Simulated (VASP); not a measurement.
# TlPb5 (P-3m1) in VASP: single point with PBE+D3(BJ)

Aim: the single point of TlPb5 with PBE+D3(BJ).

All numbers are computed with VASP 6.6.1; they aren't measurements. Logs are shortened: lines on timing, memory, paths and dates and some standing lists are left out, and cuts for length are marked.

## (1) The cell of the first run

Symmetry: P-3m1, No. 164, trigonal system. Conventional cell: a = 5.549 Å, b = 5.549 Å, c = 6.831 Å, α = 90.00°, β = 90.00°, γ = 120.00°. Within 4.4 Å of Pb (site symmetry 3m) lie 11 Pb at 3.32 to 4.08 Å and 3 Tl at 3.86 Å. Within 4.4 Å of Pb (site symmetry 3m) lie 11 Pb at 3.32 to 4.10 Å and 3 Tl at 3.45 Å. Pb (site symmetry -3m) has 2 Tl at 3.42 Å and 12 Pb at 3.45 to 3.85 Å within 4.5 Å. Within 4.5 Å of Tl (site symmetry -3m) lie 14 Pb at 3.42 to 3.86 Å.

## (2) Single point, PBE+D3(BJ)

Contents of INCAR:

```
ALGO     = Normal         # electronic algorithm
EDIFF    = 1E-6           # SCF threshold, eV
ENCUT    = 520            # plane-wave cutoff, eV
GGA      = PE             # functional
ISIF     = 2              # what is computed and relaxed
ISMEAR   = 0              # smearing method
IVDW     = 12             # dispersion correction
LASPH    = T              # aspherical terms in the spheres
LCHARG   = F              # write CHGCAR
LREAL    = F              # projectors in reciprocal space
LWAVE    = F              # write WAVECAR
NBANDS   = 50             # bands
NELM     = 100            # most SCF steps
PREC     = Accurate       # precision mode
SIGMA    = 0.1            # smearing width, eV
```

Contents of KPOINTS:

```
k-points
0
Gamma
  9 9 6
```

Contents of POSCAR:

```
TlPb5
1.0
   -3.9240574960      3.9240574960      0.0000000000
    3.9240574960      0.0000000000     -3.9240574960
   -3.9438185595     -3.9438185595     -3.9438185595
Pb Tl
5 1
Direct
    0.3333333333      0.6666666667      0.8146320202
    0.6666666667      0.3333333333      0.6876891223
    0.3333333333      0.6666666667      0.3123108777
    0.6666666667      0.3333333333      0.1853679798
    0.0000000000      0.0000000000      0.0000000000
    0.0000000000      0.0000000000      0.5000000000
```

Potentials or basis: VASP PAW PBE potentials, release 64 (Pb_d, Tl_d).

Launch:

```console
$ cat potpaw_PBE.64/Pb_d/POTCAR potpaw_PBE.64/Tl_d/POTCAR > POTCAR
$ mpirun -np 1 vasp_std > vasp.out
```

OUTCAR:

```text
EDIFF = 1E-6
   ENCUT = 520
   GGA = PE
   ISIF = 2
   ISMEAR = 0
   IVDW = 12
   LASPH = T
   LREAL = F
   NELM = 100
   PREC = Accurate
 IVDW          = 12

 ion  position               nearest neighbor table
   1  0.333  0.667  0.815-   2 3.32   2 3.32   2 3.32   3 3.40   3 3.43   5 3.45   5 3.45   5 3.45
                             6 3.86   6 3.86   6 3.86   4 4.08   4 4.08   4 4.08
   2  0.667  0.333  0.688-   1 3.32   1 3.32   1 3.32   4 3.40   4 3.43   6 3.45   6 3.45   6 3.45
                             5 3.85   5 3.85   5 3.85   3 4.10   3 4.10   3 4.10
   3  0.333  0.667  0.312-   4 3.32   4 3.32   4 3.32   1 3.40   1 3.43   6 3.45   6 3.45   6 3.45
                             5 3.85   5 3.85   5 3.85   2 4.10   2 4.10   2 4.10
   4  0.667  0.333  0.185-   3 3.32   3 3.32   3 3.32   2 3.40   2 3.43   5 3.45   5 3.45   5 3.45
                             6 3.86   6 3.86   6 3.86   1 4.08   1 4.08   1 4.08
   5  0.000  0.000  0.000-   6 3.42   6 3.42   1 3.45   4 3.45   4 3.45   1 3.45   4 3.45   1 3.45
                             3 3.85   2 3.85   2 3.85   2 3.85   3 3.85   3 3.85
   6  0.000  0.000  0.500-   5 3.42   5 3.42   2 3.45   3 3.45   3 3.45   2 3.45   2 3.45   3 3.45
                             1 3.86   4 3.86   1 3.86   4 3.86   1 3.86   4 3.86

  LATTYP: Found a hexagonal cell.
 ALAT       =     5.5494553304
 C/A-ratio  =     1.2309125336

  Lattice vectors:

 A1 = (  -3.9240574960,   3.9240574960,   0.0000000000)
 A2 = (   3.9240574960,   0.0000000000,  -3.9240574960)
 A3 = (  -3.9438185595,  -3.9438185595,  -3.9438185595)

Analysis of symmetry for initial positions (statically):
=====================================================================
 Subroutine PRICEL returns:
 Original cell was already a primitive cell.

 Routine SETGRP: Setting up the symmetry group for a
 hexagonal supercell.

 Subroutine GETGRP returns: Found 12 space group operations
 (whereof 12 operations were pure point group operations)
 out of a pool of 24 trial point group operations.

The static configuration has the point symmetry D_3d.

Analysis of symmetry for dynamics (positions and initial velocities):
=====================================================================
 Subroutine PRICEL returns:
 Original cell was already a primitive cell.

 Routine SETGRP: Setting up the symmetry group for a
 hexagonal supercell.

 Subroutine GETGRP returns: Found 12 space group operations
 (whereof 12 operations were pure point group operations)
 out of a pool of 24 trial point group operations.

The dynamic configuration has the point symmetry D_3d.

 Subroutine INISYM returns: Found 12 space group operations
 (whereof 12 operations are pure point group operations),
 and found     1 'primitive' translations

----------------------------------------------------------------------------------------

                                     Primitive cell

  volume of cell :     182.1834

  direct lattice vectors                    reciprocal lattice vectors
    -3.924057496  3.924057496  0.000000000    -0.084946088  0.169892176 -0.084946088
     3.924057496  0.000000000 -3.924057496     0.084946088  0.084946088 -0.169892176
    -3.943818559 -3.943818559 -3.943818559    -0.084520454 -0.084520454 -0.084520454

  length of vectors
     5.549455330  5.549455330  6.830894121     0.208074571  0.208074571  0.146393720

  position of ions in fractional coordinates (direct lattice)
     0.333333333  0.666666667  0.814632020
     0.666666667  0.333333333  0.687689122
     0.333333333  0.666666667  0.312310878
     0.666666667  0.333333333  0.185367980
     0.000000000  0.000000000  0.000000000
     0.000000000  0.000000000  0.500000000

  ion indices of the primitive-cell ions
   primitive index   ion index
                 1           1
                 2           2
                 3           3
                 4           4
                 5           5
                 6           6

----------------------------------------------------------------------------------------

 KPOINTS: k-points

Automatic generation of k-mesh.
 Grid dimensions read from file:
 generate k-points for:    9    9    6

 Generating k-lattice:

  Cartesian coordinates                     Fractional coordinates (reciprocal lattice)
    -0.009438454  0.018876908 -0.009438454     0.111111111  0.000000000  0.000000000
     0.009438454  0.009438454 -0.018876908     0.000000000  0.111111111  0.000000000
    -0.014086742 -0.014086742 -0.014086742     0.000000000  0.000000000  0.166666667

  Length of vectors
     0.023119397  0.023119397  0.024398953

  Shift w.r.t. Gamma in fractional coordinates (k-lattice)
     0.000000000  0.000000000  0.000000000

 Subroutine IBZKPT returns following result:
 ===========================================

 Found     62 irreducible k-points:

 Following reciprocal coordinates:
            Coordinates               Weight
  0.000000  0.000000  0.000000      1.000000
  0.111111  0.000000  0.000000      6.000000
  0.222222  0.000000  0.000000      6.000000
  0.333333  0.000000  0.000000      6.000000
  0.444444  0.000000  0.000000      6.000000
  0.111111  0.111111  0.000000      6.000000
[... 16 lines left out ...]
  0.222222  0.111111  0.166667     12.000000
 -0.111111  0.333333  0.166667     12.000000
 [... further k-points ...]
   k-points           NKPTS =     62   k-points in BZ     NKDIM =     62   number of bands    NBANDS=     50
   number of dos      NEDOS =    301   number of ions     NIONS =      6
   total plane-waves  NPLWV =  95256
   dimension x,y,z NGX =    42 NGY =   42 NGZ =   54
   dimension x,y,z NGXF=    84 NGYF=   84 NGZF=  108
   ions per type =               5   1
   NGX,Y,Z   is equivalent  to a cutoff of  12.58, 12.58, 13.14 a.u.
   NGXF,Y,Z  is equivalent  to a cutoff of  25.16, 25.16, 26.28 a.u.
 SYSTEM =  unknown system
   PREC   = accura    normal or accurate (medium, high low for compatibility)
   ISTART =      0    job   : 0-new  1-cont  2-samecut
   ICHARG =      2    charge: 1-file 2-atom 10-const
   ISPIN  =      1    spin polarized calculation?
   LNONCOLLINEAR =      F non collinear calculations
   LSORBIT =      F    spin-orbit coupling
   LASPH  =      T    aspherical Exc in radial PAW
   ENCUT  =  520.0 eV  38.22 Ry    6.18 a.u.  10.32 10.32 12.70*2*pi/ulx,y,z
   NELM   =    100;   NELMIN=  2; NELMDL= -5     # of ELM steps
   EDIFF  = 0.1E-05   stopping-criterion for ELM
   LREAL  =      F    real-space projection
   EDIFFG = 0.1E-04   stopping-criterion for IOM
   NSW    =      0    number of steps for IOM
   IBRION =     -1    ionic relax: 0-MD 1-quasi-New 2-CG
   NFREE  =      0    steps in history (QN), initial steepest desc. (CG)
   ISIF   =      2    stress and relaxation
   ISYM   =      2    0-nonsym 1-usesym 2-fastsym
   POTIM  = 0.5000    time-step for ionic-motion
   TEBEG  =    0.0;   TEEND  =   0.0 temperature during run
   PSTRESS=    0.0 pullay stress
   NELECT =      83.0000    total number of electrons
   NUPDOWN=      -1.0000    fix difference up-down
   EMIN   =  10.00;   EMAX   =-10.00  energy-range for DOS
   EFERMI =   0.00;   METHOD = LEGACY
   ISMEAR =     0;   SIGMA  =   0.10  broadening in eV -4-tet -1-fermi 0-gaus
   EFERMI_NEDOS =   21; number of points for ismear=-14 and -15
   IALGO  =     38    algorithm
   IMIX   =      4    mixing-type and parameters
     AMIX     =   0.40;   BMIX     =  1.00
     AMIX_MAG =   1.60;   BMIX_MAG =  1.00
  volume/ion in A,a.u.               =      30.36       204.91
  Fermi-wavevector in a.u.,A,eV,Ry     =   1.259693  2.380474 21.590069  1.586825
  Thomas-Fermi vector in A             =   2.393240
   LORBIT       =      0    0 simple, 1 ext, 2 COOP (PROOUT), +10 PAW based schemes
   GGA     = PE    functional components
   LHFCALC =     F    Hartree Fock is set to
   AEXX    =    0.0000 exact exchange contribution
   IVDW    =    12    specifies the selected vdW correction
   LEPSILON=     F    determine dielectric tensor
   LRPA    =     F    only Hartree local field effects (RPA)
 non-spin polarized calculation
 Gauss-broadening in eV      SIGMA  =   0.10
  energy-cutoff  :      520.00
  volume of cell :      182.18
 maximum number of plane-waves:      4936
 NGX is ok and might be reduce to    42
   NGX = 21   NGY = 21   NGZ = 25

 number of electron      83.0000036 magnetization

 Free energy of the ion-electron system (eV)
  ---------------------------------------------------
  ext. energy  EPLUGINS =         0.00000000
  ---------------------------------------------------
  free energy    TOTEN  =       -19.83294164 eV

  energy without entropy =      -19.81939265  energy(sigma->0) =      -19.82616714

 E-fermi :   7.1049     XC(G=0): -10.1319

 val. band max:        7.0762245876   @ k =   0.4444   0.1111  -0.0000
 cond. band min:       7.1160147331   @ k =   0.1111   0.1111   0.0000
 fundamental gap:      0.0397901455
 Fermi energy:         7.1049113237

 k-point     1 :       0.0000    0.0000    0.0000
  band No.  band energies     occupation
      1     -10.0994      2.00000
      2     -10.0994      2.00000
      3     -10.0895      2.00000
      4     -10.0853      2.00000
      5     -10.0853      2.00000
      6     -10.0447      2.00000
[... 42 lines left out ...]
     49       9.1636      0.00000
     50      10.9854      0.00000

 k-point     2 :       0.1111    0.0000    0.0000
  band No.  band energies     occupation
      1     -10.0986      2.00000
      2     -10.0963      2.00000
      3     -10.0905      2.00000
      4     -10.0873      2.00000
      5     -10.0832      2.00000
      6     -10.0518      2.00000
[... 42 lines left out ...]
     49      10.0897      0.00000
     50      11.0667      0.00000

 k-point     3 :       0.2222    0.0000    0.0000
  band No.  band energies     occupation
      1     -10.1092      2.00000
      2     -10.1050      2.00000
      3     -10.0806      2.00000
      4     -10.0747      2.00000
      5     -10.0711      2.00000
      6     -10.0642      2.00000
[... 1102 lines left out ...]
     49      10.7735      0.00000
     50      10.9338      0.00000

 k-point    24 :      -0.1111    0.3333    0.1667
  band No.  band energies     occupation
      1     -10.1148      2.00000
      2     -10.1004      2.00000
      3     -10.0750      2.00000
      4     -10.0620      2.00000
      5     -10.0567      2.00000
      6     -10.0512      2.00000
[... 42 lines left out ...]
     49      11.0702      0.00000
     50      11.4328      0.00000

 [... further k-points ...]

------------------------ aborting loop because EDIFF is reached ----------------------------------------

 Edisp (eV)   -2.36083

 E8    (eV) :    -1.2015

  FORCE on cell =-STRESS in cart. coord.  units (eV):
  Direction    XX          YY          ZZ          XY          YZ          ZX
  --------------------------------------------------------------------------------------
  -------------------------------------------------------------------------------------
  Total      -0.12474    -0.12474    -0.12474    -0.00297    -0.00297    -0.00297
  in kB      -1.09701    -1.09701    -1.09701    -0.02608    -0.02608    -0.02608
  external pressure =       -1.10 kB  Pullay stress =        0.00 kB

 VOLUME and BASIS-vectors are now :
 -----------------------------------------------------------------------------
  energy-cutoff  :      520.00
  volume of cell :      182.18
      direct lattice vectors                 reciprocal lattice vectors
    -3.924057496  3.924057496  0.000000000    -0.084946088  0.169892176 -0.084946088
     3.924057496  0.000000000 -3.924057496     0.084946088  0.084946088 -0.169892176
    -3.943818559 -3.943818559 -3.943818559    -0.084520454 -0.084520454 -0.084520454

 POSITION                                       TOTAL-FORCE (eV/Angst)
 -----------------------------------------------------------------------------------
     -1.90474     -1.90474     -5.82880         0.006588      0.006588      0.006588
     -4.02014     -0.09608     -4.02014         0.005409      0.005409      0.005409
      0.07632      0.07632     -3.84774        -0.005409     -0.005409     -0.005409
     -2.03908      1.88498     -2.03908        -0.006588     -0.006588     -0.006588
      0.00000      0.00000      0.00000        -0.000000      0.000000     -0.000000
     -1.97191     -1.97191     -1.97191        -0.000000      0.000000     -0.000000
 -----------------------------------------------------------------------------------
    total drift:                               -0.000000     -0.000000     -0.000000

  FREE ENERGIE OF THE ION-ELECTRON SYSTEM (eV)
  ---------------------------------------------------
  free  energy   TOTEN  =       -22.1937696105 eV

  energy  without entropy=      -22.1802206197  energy(sigma->0) =      -22.18699512
```

Run time: 4.3 min. Hardware: 1 thread of AMD EPYC 9R45 (Zen 5), shared host; peak memory 0.57 GiB.

Results:

```
Free energy                : -22.1938 eV
Pressure                   : -0.1 GPa
Largest force              : 0.011 eV/Å
Dispersion energy per atom : -0.393 eV
```

Forces in eV/Å, atoms in the order of the input:
```
Pb   0.007  0.007  0.007
Pb   0.005  0.005  0.005
Pb  -0.005 -0.005 -0.005
Pb  -0.007 -0.007 -0.007
Pb   0.000  0.000  0.000
Tl   0.000  0.000  0.000
```

Caveat: spin-orbit coupling is left out, which moves the levels of the heavy elements; pairwise dispersion overbinds metals, which lowers pressure and volume.
